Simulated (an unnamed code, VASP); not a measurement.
## Ba (bcc) in two plane-wave programs

Aim: how closely do two programs agree when they are given the same cell, functional and k mesh? The cell is taken from a series of runs on this material, whose earlier steps may have relaxed, scaled, displaced or heated it; both programs get it as it stands.

Method: plane waves, with VASP 6.6.1 beside it; PBE0, in the unnamed code.

## (1) Starting point

Symmetry: Im-3m, No. 229, cubic system. Conventional cell: a = 4.878 Å, b = 4.878 Å, c = 4.878 Å, α = 90.00°, β = 90.00°, γ = 90.00°. Ba has 8 Ba at 4.22 Å nearest.

Structure file:

```xyz
1
Lattice="-2.4388 2.4388 2.4388 2.4388 -2.4388 2.4388 2.4388 2.4388 -2.4388" Properties=species:S:1:pos:R:3 pbc="T T T"
Ba    0.0000    0.0000    0.0000
```

## (2) VASP: single point, PBE0

A single point takes one fixed geometry, so differences don't come from the geometry; what else differs is listed under the comparison.

Lines of VASP's logs that name or quote its potential files are left out.

The run reads the wave functions of an earlier VASP run, which isn't shown here.

The input, INCAR:

```
SYSTEM = Ba
PREC = Accurate
ENCUT = 400
EDIFF = 1E-06
NELM = 100
ISMEAR = -1
SIGMA = 0.05
LREAL = .FALSE.
ALGO = Normal
LHFCALC = .TRUE.
AEXX = 0.25
GGA = PE
LASPH = .TRUE.
NBANDS = 11
PRECFOCK = Fast
LORBIT = 11
LWAVE = .FALSE.
LCHARG = .FALSE.
KPAR = 8
ISIF = 2
```

The input, POSCAR:

```
Ba
1.0
   -2.4387651640      2.4387651640      2.4387651640
    2.4387651640     -2.4387651640      2.4387651640
    2.4387651640      2.4387651640     -2.4387651640
Ba
1
Direct
    0.0000000000      0.0000000000      0.0000000000
```

The input, KPOINTS:

```
Automatic mesh
0
Gamma
7 7 7
0 0 0
```

Potentials, in the order of the species: Ba_sv (PBE family, release 64).

Run with:

```
$ mpirun -np 8 vasp_std
```

Numbers of over 12 decimals in the logs are rounded to 6 here.

Output:

```text
[banner, memory and clock lines left out]
running    8 mpi-ranks, on    1 nodes
 distrk:  each k-point on    1 cores,    8 groups
 distr:  one band on    1 cores,    1 groups

 POSCAR found type information on POSCAR Ba
 POSCAR found :  1 types and       1 ions
|                                                                             |
|           W    W    AA    RRRRR   N    N  II  N    N   GGGG   !!!           |
|           W    W   A  A   R    R  NN   N  II  NN   N  G    G  !!!           |
|           W    W  A    A  R    R  N N  N  II  N N  N  G       !!!           |
|           W WW W  AAAAAA  RRRRR   N  N N  II  N  N N  G  GGG   !            |
|           WW  WW  A    A  R   R   N   NN  II  N   NN  G    G                |
|           W    W  A    A  R    R  N    N  II  N    N   GGGG   !!!           |
|                                                                             |
|     For optimal performance we recommend to set                             |
|       NCORE = 2 up to number-of-cores-per-socket                            |
|     NCORE specifies how many cores store one orbital (NPAR=cpu/NCORE).      |
|     This setting can greatly improve the performance of VASP for DFT.       |
|     The default, NCORE=1 might be grossly inefficient on modern             |
|     multi-core architectures or massively parallel machines. Do your        |
|     Unfortunately you need to use the default for GW and RPA                |
|     calculations (for HF NCORE is supported but not extensively tested      |
|     yet).                                                                   |
|                                                                             |

 LDA part: xc-table for (Slater+PW92), standard interpolation
 found WAVECAR, reading the header
 POSCAR, INCAR and KPOINTS ok, starting setup
 FFT: planning ... GRIDC
 FFT: planning ... GRID_SOFT
 FFT: planning ... GRID
 reading WAVECAR
 the WAVECAR file was read successfully
 initial charge from wavefunction
 entering main loop
       N       E                     dE             d eps       ncg     rms          rms(c)
DAV:   1    -0.172815677153E+01   -0.17282E+01   -0.16442E-01   468   0.210E+00    0.140E-01
DAV:   2    -0.173619467910E+01   -0.80379E-02   -0.11868E-02   539   0.386E-01    0.126E-01
DAV:   3    -0.173736544152E+01   -0.11708E-02   -0.18836E-03   540   0.146E-01    0.752E-02
DAV:   4    -0.173751095095E+01   -0.14551E-03   -0.62693E-04   511   0.792E-02    0.460E-02
DAV:   5    -0.173754778024E+01   -0.36829E-04   -0.22249E-04   534   0.441E-02    0.289E-02
DAV:   6    -0.173756358139E+01   -0.15801E-04   -0.75344E-05   559   0.235E-02    0.184E-02
DAV:   7    -0.173757037273E+01   -0.67913E-05   -0.25978E-05   507   0.141E-02    0.118E-02
DAV:   8    -0.173757336378E+01   -0.29911E-05   -0.91013E-06   276   0.874E-03    0.761E-03
DAV:   9    -0.173757472913E+01   -0.13654E-05   -0.34107E-06   267   0.650E-03    0.484E-03
DAV:  10    -0.173757538493E+01   -0.65580E-06   -0.12007E-06   247   0.376E-03
   1 F= -.17375754E+01 E0= -.17350550E+01  d E =-.504080E-02
```

OUTCAR, selected parts (step 2):

```text
ion  position               nearest neighbor table
   1  0.000  0.000  0.000-

  LATTYP: Found a body centered cubic cell.
 ALAT       =     4.8775303280

 Subroutine GETGRP returns: Found 48 space group operations
 (whereof 48 operations were pure point group operations)

The static configuration has the point symmetry O_h .

 Found     20 irreducible k-points:

   k-points           NKPTS =     20   k-points in BZ     NKDIM =    343   number of bands    NBANDS=     11

   dimension x,y,z NGX =    28 NGY =   28 NGZ =   28
   dimension x,y,z NGXF=    56 NGYF=   56 NGZF=   56

   ENCUT  =  400.0 eV  29.40 Ry    5.42 a.u.   6.89  6.89  6.89*2*pi/ulx,y,z

   NELECT =      10.0000    total number of electrons

 k-points in reciprocal lattice and weights: Automatic mesh
   0.00000000  0.00000000  0.00000000       0.003
   0.14285714  0.00000000  0.00000000       0.035
   0.28571429  0.00000000  0.00000000       0.035
   0.42857143  0.00000000  0.00000000       0.035
   0.14285714  0.14285714  0.00000000       0.070
   0.28571429  0.14285714  0.00000000       0.140
   0.42857143  0.14285714  0.00000000       0.070
   0.28571429  0.28571429  0.00000000       0.070
   0.14285714  0.14285714  0.14285714       0.023
[...]
-0.42857143 -0.42857143  0.28571429       0.023
  -0.42857143  0.42857143  0.42857143       0.017

  exchange ACFDT corr.  =         0.00000000  see jH, gK, PRB 81, 115126

 average (electrostatic) potential at core
       1 -35.0826

 E-fermi :   1.8761

 k-point     1 :       0.0000    0.0000    0.0000
  band No.  band energies     occupation
      1     -29.5970      2.00000
      2     -13.3880      2.00000
      3     -13.3880      2.00000
      4     -13.3880      2.00000
      5      -1.8373      2.00000
      6       4.7411      0.00000
      7       4.7411      0.00000
      8       4.7411      0.00000
      9       6.3181      0.00000
     10       6.3181      0.00000
    ...

 k-point     2 :       0.1429    0.0000    0.0000
  band No.  band energies     occupation
      1     -29.5838      2.00000
      2     -13.5264      2.00000
      3     -13.4273      2.00000
      4     -13.3895      2.00000
      5      -1.3519      2.00000
      6       4.3916      0.00000
      7       4.4448      0.00000
      8       5.1868      0.00000
      9       5.9312      0.00000
     10       6.2822      0.00000
    ...

 k-point     3 :       0.2857    0.0000    0.0000
  band No.  band energies     occupation
      1     -29.5541      2.00000
      2     -13.8143      2.00000
      3     -13.5140      2.00000
      4     -13.3931      2.00000
      5      -0.2151      2.00000
      6       3.6655      0.00000
      7       3.7933      0.00000
      8       6.1523      0.00000
      9       6.4107      0.00000
     10       6.4593      0.00000
    ...

  Total        0.6405227      0.6405227      0.6405227      0.0000000      0.0000000     -0.0000000
  in kB       17.6878560     17.6878560     17.6878560      0.0000000      0.0000000     -0.0000000
  external PRESSURE =      17.6878560 kB  Pullay stress =       0.0000000 kB

  energy-cutoff  :      400.00
  volume of cell :       58.02
      direct lattice vectors                 reciprocal lattice vectors
    -2.438765164  2.438765164  2.438765164     0.000000000  0.205021790  0.205021790
     2.438765164 -2.438765164  2.438765164     0.205021790  0.000000000  0.205021790
     2.438765164  2.438765164 -2.438765164     0.205021790  0.205021790  0.000000000

 POSITION                                       TOTAL-FORCE (eV/Angst)
 -----------------------------------------------------------------------------------
      0.00000      0.00000      0.00000        -0.000000     -0.000000     -0.000000
 -----------------------------------------------------------------------------------
    total drift:                               -0.000000      0.000000      0.000000

  FREE ENERGIE OF THE ION-ELECTRON SYSTEM (eV)
  ---------------------------------------------------
  free  energy   TOTEN  =        -1.7375753849 eV

  energy  without entropy=       -1.7325345884  energy(sigma->0) =       -1.73505499

 total charge
# of ion       s       p       d       tot
------------------------------------------
    1        2.075   5.552   0.265   7.893

[... 3 further parts left out ...]
```

The k-mesh is coarse for a metal. Harder data sets than Ba_sv exist (the GW ones), and pressures, volumes and forces can shift noticeably with them.

[end of part 1 of 2]

[Lines on the potential files, build, host, timing and source positions are cut from VASP's logs without a mark.]

[Logs are printed without paths, hosts, clocks, repeated set-up lines and the standing remarks that a program may print on its own settings, such as how far it seeks lower states.]

[Hosts, paths, dates, database ids (printed as entryN), source tags and the programs' standing remarks are cut or masked in the printed files.]

[VASP runs that did not converge can be left out without a line of their own.]
